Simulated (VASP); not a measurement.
# RuRh (P-6m2) in VASP: notebook

Runs on RuRh. Level: PBEsol. Tasks: single point.

Program: VASP 6.6.1. These are calculated values, not measurements. Logs are shortened: lines on timing, memory, paths and dates and some standing lists are left out, and cuts for length are marked.

### Step 1. The cell of the first run

Symmetry: P-6m2, No. 187, hexagonal system. Conventional cell: a = 2.729 Å, b = 2.729 Å, c = 4.242 Å, α = 90.00°, β = 90.00°, γ = 120.00°. Ru (site symmetry -6m2) has 6 Rh at 2.64 Å and 6 Ru at 2.73 Å within 3.5 Å. Rh (site symmetry -6m2) has 6 Ru at 2.64 Å and 6 Rh at 2.73 Å within 3.5 Å.

### Step 2. Single point, PBEsol (biaxial strain in the a-b plane: +1.5 %, then relaxed in part)

File INCAR:

```
SYSTEM = RuRh
PREC = Accurate ; ENCUT = 520
EDIFF = 1E-6 ; ISMEAR = 0
SIGMA = 0.1 ; LREAL = .FALSE.
LASPH = .TRUE. ; NELM = 80
ALGO = Fast ; ISIF = 2
LWAVE = .FALSE. ; LCHARG = .FALSE.
GGA = PS ; NBANDS = 22
```

File KPOINTS:

```
Automatic mesh
0
G
  18 18 10
  0 0 0
```

File POSCAR:

```
RuRh
1.0
    2.7293643702      0.0000000000      0.0000000000
   -1.3646821851      2.3636988808      0.0000000000
    0.0000000000      0.0000000000      4.2417482370
Ru Rh
1 1
Direct
    0.0000000000      0.0000000000      0.5000000000
    0.6666666667      0.3333333333      0.0000000000
```

Potentials or basis: VASP PAW PBE potentials, release 64 (Ru_pv, Rh_pv).

Command:

```
$ cat potpaw_PBE.64/Ru_pv/POTCAR potpaw_PBE.64/Rh_pv/POTCAR > POTCAR
$ mpirun -np 1 vasp_std > vasp.out
```

OUTCAR:

```text
SYSTEM = RuRh
   PREC = Accurate
   ENCUT = 520
   EDIFF = 1E-6
   ISMEAR = 0
   LREAL = .FALSE.
   LASPH = .TRUE.
   NELM = 80
   ISIF = 2
   GGA = PS

 ion  position               nearest neighbor table
   1  0.000  0.000  0.500-   2 2.64   2 2.64   2 2.64   2 2.64   2 2.64   2 2.64
   2  0.667  0.333  0.000-   1 2.64   1 2.64   1 2.64   1 2.64   1 2.64   1 2.64

  LATTYP: Found a hexagonal cell.
 ALAT       =     2.7293643702
 C/A-ratio  =     1.5541157800

  Lattice vectors:

 A1 = (   2.7293643702,   0.0000000000,   0.0000000000)
 A2 = (  -1.3646821851,   2.3636988808,   0.0000000000)
 A3 = (   0.0000000000,   0.0000000000,   4.2417482370)

Analysis of symmetry for initial positions (statically):
=====================================================================
 Subroutine PRICEL returns:
 Original cell was already a primitive cell.

 Routine SETGRP: Setting up the symmetry group for a
 hexagonal supercell.

 Subroutine GETGRP returns: Found 12 space group operations
 (whereof 12 operations were pure point group operations)
 out of a pool of 24 trial point group operations.

The static configuration has the point symmetry D_3h.

Analysis of symmetry for dynamics (positions and initial velocities):
=====================================================================
 Subroutine PRICEL returns:
 Original cell was already a primitive cell.

 Routine SETGRP: Setting up the symmetry group for a
 hexagonal supercell.

 Subroutine GETGRP returns: Found 12 space group operations
 (whereof 12 operations were pure point group operations)
 out of a pool of 24 trial point group operations.

The dynamic configuration has the point symmetry D_3h.

 Subroutine INISYM returns: Found 12 space group operations
 (whereof 12 operations are pure point group operations),
 and found     1 'primitive' translations

----------------------------------------------------------------------------------------

                                     Primitive cell

  volume of cell :      27.3652

  direct lattice vectors                    reciprocal lattice vectors
     2.729364370  0.000000000  0.000000000     0.366385672  0.211532867  0.000000000
    -1.364682185  2.363698881  0.000000000     0.000000000  0.423065733  0.000000000
     0.000000000  0.000000000  4.241748237     0.000000000  0.000000000  0.235751851

  length of vectors
     2.729364370  2.729364370  4.241748237     0.423065733  0.423065733  0.235751851

  position of ions in fractional coordinates (direct lattice)
     0.000000000  0.000000000  0.500000000
     0.666666667  0.333333333  0.000000000

  ion indices of the primitive-cell ions
   primitive index   ion index
                 1           1
                 2           2

----------------------------------------------------------------------------------------

 KPOINTS: Automatic mesh

Automatic generation of k-mesh.
 Grid dimensions read from file:
 generate k-points for:   18   18   10

 Generating k-lattice:

  Cartesian coordinates                     Fractional coordinates (reciprocal lattice)
     0.020354760  0.011751826  0.000000000     0.055555556  0.000000000  0.000000000
     0.000000000  0.023503652  0.000000000     0.000000000  0.055555556  0.000000000
     0.000000000  0.000000000  0.023575185     0.000000000  0.000000000  0.100000000

  Length of vectors
     0.023503652  0.023503652  0.023575185

  Shift w.r.t. Gamma in fractional coordinates (k-lattice)
     0.000000000  0.000000000  0.000000000

 Subroutine IBZKPT returns following result:
 ===========================================

 Found    222 irreducible k-points:

 Following reciprocal coordinates:
            Coordinates               Weight
  0.000000  0.000000  0.000000      1.000000
  0.055556  0.000000  0.000000      6.000000
  0.111111  0.000000  0.000000      6.000000
  0.166667 -0.000000  0.000000      6.000000
  0.222222 -0.000000  0.000000      6.000000
  0.277778  0.000000  0.000000      6.000000
[... 16 lines left out ...]
  0.333333  0.111111  0.000000     12.000000
  0.388889  0.111111  0.000000     12.000000
 [... further k-points ...]
   k-points           NKPTS =    222   k-points in BZ     NKDIM =    222   number of bands    NBANDS=     22
   number of dos      NEDOS =    301   number of ions     NIONS =      2
   total plane-waves  NPLWV =  12800
   dimension x,y,z NGX =    20 NGY =   20 NGZ =   32
   dimension x,y,z NGXF=    40 NGYF=   40 NGZF=   64
   ions per type =               1   1
   NGX,Y,Z   is equivalent  to a cutoff of  12.18, 12.18, 12.54 a.u.
   NGXF,Y,Z  is equivalent  to a cutoff of  24.36, 24.36, 25.08 a.u.
 SYSTEM =  RuRh
   PREC   = accura    normal or accurate (medium, high low for compatibility)
   ISTART =      0    job   : 0-new  1-cont  2-samecut
   ICHARG =      2    charge: 1-file 2-atom 10-const
   ISPIN  =      1    spin polarized calculation?
   LNONCOLLINEAR =      F non collinear calculations
   LSORBIT =      F    spin-orbit coupling
   LASPH  =      T    aspherical Exc in radial PAW
   ENCUT  =  520.0 eV  38.22 Ry    6.18 a.u.   5.07  5.07  7.89*2*pi/ulx,y,z
   NELM   =     80;   NELMIN=  2; NELMDL= -5     # of ELM steps
   EDIFF  = 0.1E-05   stopping-criterion for ELM
   LREAL  =      F    real-space projection
[... 7 lines left out ...]
   TEBEG  =    0.0;   TEEND  =   0.0 temperature during run
   PSTRESS=    0.0 pullay stress
   NELECT =      29.0000    total number of electrons
   NUPDOWN=      -1.0000    fix difference up-down
   EMIN   =  10.00;   EMAX   =-10.00  energy-range for DOS
   EFERMI =   0.00;   METHOD = LEGACY
   ISMEAR =     0;   SIGMA  =   0.10  broadening in eV -4-tet -1-fermi 0-gaus
   EFERMI_NEDOS =   21; number of points for ismear=-14 and -15
   IALGO  =     68    algorithm
   IMIX   =      4    mixing-type and parameters
     AMIX     =   0.40;   BMIX     =  1.00
     AMIX_MAG =   1.60;   BMIX_MAG =  1.00
  volume/ion in A,a.u.               =      13.68        92.33
  Fermi-wavevector in a.u.,A,eV,Ry     =   1.669070  3.154086 37.903054  2.785796
  Thomas-Fermi vector in A             =   2.754807
   LORBIT       =      0    0 simple, 1 ext, 2 COOP (PROOUT), +10 PAW based schemes
   GGA     = PS    functional components
   LHFCALC =     F    Hartree Fock is set to
   AEXX    =    0.0000 exact exchange contribution
   IVDW    =     0    specifies the selected vdW correction
   LEPSILON=     F    determine dielectric tensor
   LRPA    =     F    only Hartree local field effects (RPA)
 non-spin polarized calculation
 RMM-DIIS sequential band-by-band and
 Gauss-broadening in eV      SIGMA  =   0.10
  energy-cutoff  :      520.00
  volume of cell :       27.37
 maximum number of plane-waves:       748
   NGX = 11   NGY = 11   NGZ = 15

 number of electron      28.9999994 magnetization

 Free energy of the ion-electron system (eV)
  ---------------------------------------------------
  ext. energy  EPLUGINS =         0.00000000
  ---------------------------------------------------
  free energy    TOTEN  =       -18.24187589 eV

  energy without entropy =      -18.23088946  energy(sigma->0) =      -18.23638268

 E-fermi :  12.3879     XC(G=0): -14.2416

 val. band max:       12.3852703450   @ k =   0.3333   0.2778   0.2000
 cond. band min:      12.3923217481   @ k =   0.3333   0.3333   0.2000
 fundamental gap:      0.0070514031
 Fermi energy:        12.3879243715

 k-point     1 :       0.0000    0.0000    0.0000
  band No.  band energies     occupation
      1     -34.7321      2.00000
      2     -34.2685      2.00000
      3     -34.2685      2.00000
      4     -30.7204      2.00000
      5     -30.3191      2.00000
      6     -30.3191      2.00000
[... 14 lines left out ...]
     21      27.4260      0.00000
     22      30.4657      0.00000

 k-point     2 :       0.0556    0.0000    0.0000
  band No.  band energies     occupation
      1     -34.7288      2.00000
      2     -34.2835      2.00000
      3     -34.2722      2.00000
      4     -30.7194      2.00000
      5     -30.3404      2.00000
      6     -30.3240      2.00000
[... 14 lines left out ...]
     21      27.5969      0.00000
     22      30.5373      0.00000

 k-point     3 :       0.1111    0.0000    0.0000
  band No.  band energies     occupation
      1     -34.7190      2.00000
      2     -34.3264      2.00000
      3     -34.2826      2.00000
      4     -30.7166      2.00000
      5     -30.4013      2.00000
      6     -30.3380      2.00000
[... 14 lines left out ...]
     21      27.9930      0.00000
     22      30.8568      0.00000

 k-point     4 :       0.1667   -0.0000    0.0000
  band No.  band energies     occupation
      1     -34.7039      2.00000
      2     -34.3918      2.00000
      3     -34.2986      2.00000
      4     -30.7122      2.00000
      5     -30.4939      2.00000
      6     -30.3594      2.00000
[... 14 lines left out ...]
     21      27.9639      0.00000
     22      30.6361      0.00000

 k-point     5 :       0.2222   -0.0000    0.0000
  band No.  band energies     occupation
      1     -34.6854      2.00000
      2     -34.4715      2.00000
      3     -34.3182      2.00000
      4     -30.7068      2.00000
      5     -30.6062      2.00000
      6     -30.3855      2.00000
[... 417 lines left out ...]
 k-point    22 :       0.2778    0.1111    0.0000
  band No.  band energies     occupation
      1     -34.6422      2.00000
      2     -34.6321      2.00000
      3     -34.3870      2.00000
      4     -30.8304      2.00000
      5     -30.6942      2.00000
      6     -30.4795      2.00000
[... 14 lines left out ...]
     21      23.0061      0.00000
     22      25.4743      0.00000

 k-point    23 :       0.3333    0.1111    0.0000
  band No.  band energies     occupation
      1     -34.6869      2.00000
      2     -34.6279      2.00000
      3     -34.4068      2.00000
      4     -30.9066      2.00000
      5     -30.6900      2.00000
      6     -30.5065      2.00000
[... 14 lines left out ...]
     21      22.9341      0.00000
     22      24.5116      0.00000

 k-point    24 :       0.3889    0.1111    0.0000
  band No.  band energies     occupation
      1     -34.7226      2.00000
      2     -34.6186      2.00000
      3     -34.4198      2.00000
      4     -30.9559      2.00000
      5     -30.6873      2.00000
      6     -30.5240      2.00000
[... 14 lines left out ...]
     21      23.8357      0.00000
     22      23.9108      0.00000

 [... further k-points ...]

------------------------ aborting loop because EDIFF is reached ----------------------------------------

  FORCE on cell =-STRESS in cart. coord.  units (eV):
  Direction    XX          YY          ZZ          XY          YZ          ZX
  --------------------------------------------------------------------------------------
  -------------------------------------------------------------------------------------
  Total       -1.5076614     -1.5076614     -0.0349584     -0.0000000      0.0000000      0.0000000
  in kB      -88.2705526    -88.2705526     -2.0467428     -0.0000000      0.0000000      0.0000000
  external PRESSURE =     -59.5292827 kB  Pullay stress =       0.0000000 kB

 VOLUME and BASIS-vectors are now :
 -----------------------------------------------------------------------------
  energy-cutoff  :      520.00
  volume of cell :       27.37
      direct lattice vectors                 reciprocal lattice vectors
     2.729364370  0.000000000  0.000000000     0.366385672  0.211532867  0.000000000
    -1.364682185  2.363698881  0.000000000     0.000000000  0.423065733  0.000000000
     0.000000000  0.000000000  4.241748237     0.000000000  0.000000000  0.235751851

 POSITION                                       TOTAL-FORCE (eV/Angst)
 -----------------------------------------------------------------------------------
      0.00000      0.00000      2.12087         0.000000      0.000000      0.000000
      1.36468      0.78790      0.00000        -0.000000      0.000000      0.000000
 -----------------------------------------------------------------------------------
    total drift:                                0.000000     -0.000000      0.000000

  FREE ENERGIE OF THE ION-ELECTRON SYSTEM (eV)
  ---------------------------------------------------
  free  energy   TOTEN  =       -18.2418758948 eV

  energy  without entropy=      -18.2308894627  energy(sigma->0) =      -18.23638268
```

It took 42 s on 1 thread of Intel Xeon 6975P-C (Granite Rapids), shared host; peak memory 0.22 GiB.

What came out:

| Property | Result |
| --- | --- |
| Free energy | -18.2419 eV |
| Pressure | -6.0 GPa |
| Band gap on the k mesh | zero (an odd number of electrons rules out a gap without spin polarisation) |

Stress tensor (GPa, compression positive):
```
-8.83  0.00  0.00
 0.00 -8.83  0.00
 0.00  0.00 -0.20
```

Levels at points of the mesh, in eV from the Fermi level:
| k point | band 10 | band 11 | band 12 | band 13 | band 14 | band 15 | band 16 | band 17 | band 18 | band 19 |
| --- | --- | --- | --- | --- | --- | --- | --- | --- | --- | --- |
| (0.00, 0.00, 0.00) | -3.10 | -2.70 | -2.19 | -2.19 | -2.11 | -2.11 | 0.58 | 0.58 | 1.10 | 9.67 |
| (0.50, 0.00, 0.00) | -3.55 | -2.42 | -2.32 | -1.87 | 0.23 | 1.25 | 1.47 | 3.23 | 5.41 | 10.18 |
| (0.00, 0.00, 0.50) | -3.37 | -3.25 | -3.07 | -3.07 | -2.80 | -0.37 | -0.37 | 0.26 | 0.26 | 10.19 |
| (0.50, 0.00, 0.50) | -4.61 | -2.03 | -1.26 | -0.39 | 0.15 | 0.35 | 1.47 | 2.63 | 2.95 | 9.44 |

Caveat: the cell differs from its parent crystal (biaxial strain in the a-b plane: +1.5 %, then relaxed in part); the cell stands under tension; the PAW data sets were made with another functional, which shifts forces and pressure a little.

### Step 3. Single point, PBEsol (biaxial strain in the a-b plane: +1.5 %)

File INCAR:

```
PREC = Accurate
ENCUT = 520
EDIFF = 1E-6
ISMEAR = 0
SIGMA = 0.1
LREAL = F
LASPH = T
NELM = 60
ALGO = Fast
ISIF = 2
LWAVE = F
LCHARG = F
GGA = PS
NBANDS = 22
```

File KPOINTS:

```
regular mesh
0
Gamma
  18 18 10
```

POSCAR, as its differences from that of step 2:

```diff
@@ -4,3 +4,3 @@
    -1.3646821851      2.3636988808      0.0000000000
-    0.0000000000      0.0000000000      4.2417482370
+    0.0000000000      0.0000000000      4.2438892532
 Ru Rh
```

Potentials or basis: VASP PAW PBE potentials, release 64 (Ru_pv, Rh_pv).

Command:

```
$ cat potpaw_PBE.64/Ru_pv/POTCAR potpaw_PBE.64/Rh_pv/POTCAR > POTCAR
$ mpirun -np 1 vasp_std > vasp.out
```

OUTCAR:

```text
PREC = Accurate
   ENCUT = 520
   EDIFF = 1E-6
   ISMEAR = 0
   LREAL = F
   LASPH = T
   NELM = 60
   ISIF = 2
   GGA = PS

 ion  position               nearest neighbor table
   1  0.000  0.000  0.500-   2 2.64   2 2.64   2 2.64   2 2.64   2 2.64   2 2.64
   2  0.667  0.333  0.000-   1 2.64   1 2.64   1 2.64   1 2.64   1 2.64   1 2.64

  LATTYP: Found a hexagonal cell.
 ALAT       =     2.7293643702
 C/A-ratio  =     1.5549002176

  Lattice vectors:

[... 785 lines left out ...]

 [... further k-points ...]

------------------------ aborting loop because EDIFF is reached ----------------------------------------

  FORCE on cell =-STRESS in cart. coord.  units (eV):
  Direction    XX          YY          ZZ          XY          YZ          ZX
  --------------------------------------------------------------------------------------
  -------------------------------------------------------------------------------------
  Total       -1.5241790     -1.5241790     -0.0853931      0.0000000      0.0000000     -0.0000000
  in kB      -89.1926056    -89.1926056     -4.9970701      0.0000000      0.0000000     -0.0000000
  external PRESSURE =     -61.1274271 kB  Pullay stress =       0.0000000 kB

 VOLUME and BASIS-vectors are now :
 -----------------------------------------------------------------------------
  energy-cutoff  :      520.00
  volume of cell :       27.38
      direct lattice vectors                 reciprocal lattice vectors
     2.729364370  0.000000000  0.000000000     0.366385672  0.211532867  0.000000000
    -1.364682185  2.363698881  0.000000000     0.000000000  0.423065733  0.000000000
     0.000000000  0.000000000  4.243889253     0.000000000  0.000000000  0.235632916

 POSITION                                       TOTAL-FORCE (eV/Angst)
 -----------------------------------------------------------------------------------
      0.00000      0.00000      2.12194         0.000000     -0.000000      0.000000
      1.36468      0.78790      0.00000        -0.000000      0.000000      0.000000
 -----------------------------------------------------------------------------------
    total drift:                                0.000000     -0.000000      0.000000

  FREE ENERGIE OF THE ION-ELECTRON SYSTEM (eV)
  ---------------------------------------------------
  free  energy   TOTEN  =       -18.2418645849 eV

  energy  without entropy=      -18.2308808314  energy(sigma->0) =      -18.23637271
```

Run time: 41 s. Hardware: 1 thread of Intel Xeon 6975P-C (Granite Rapids), shared host; peak memory 0.23 GiB.

Results:

```
Free energy            : -18.2419 eV
Pressure               : -6.1 GPa
Band gap on the k mesh : zero (an odd number of electrons rules out a gap without spin polarisation)
```

Levels at points of the mesh, in eV from the Fermi level:
| k point | band 12 | band 13 | band 14 | band 15 | band 16 | band 17 |
| --- | --- | --- | --- | --- | --- | --- |
| (0.00, 0.00, 0.00) | -2.19 | -2.19 | -2.10 | -2.10 | 0.58 | 0.58 |
| (0.50, 0.00, 0.00) | -2.32 | -1.87 | 0.24 | 1.25 | 1.47 | 3.23 |
| (0.00, 0.00, 0.50) | -3.07 | -3.07 | -2.80 | -0.37 | -0.37 | 0.26 |
| (0.50, 0.00, 0.50) | -1.25 | -0.39 | 0.15 | 0.35 | 1.47 | 2.63 |

Caveat: the cell differs from its parent crystal (biaxial strain in the a-b plane: +1.5 %); the cell stands under tension; the PAW data sets were made with another functional, which shifts forces and pressure a little.

[end of part 1 of 2]
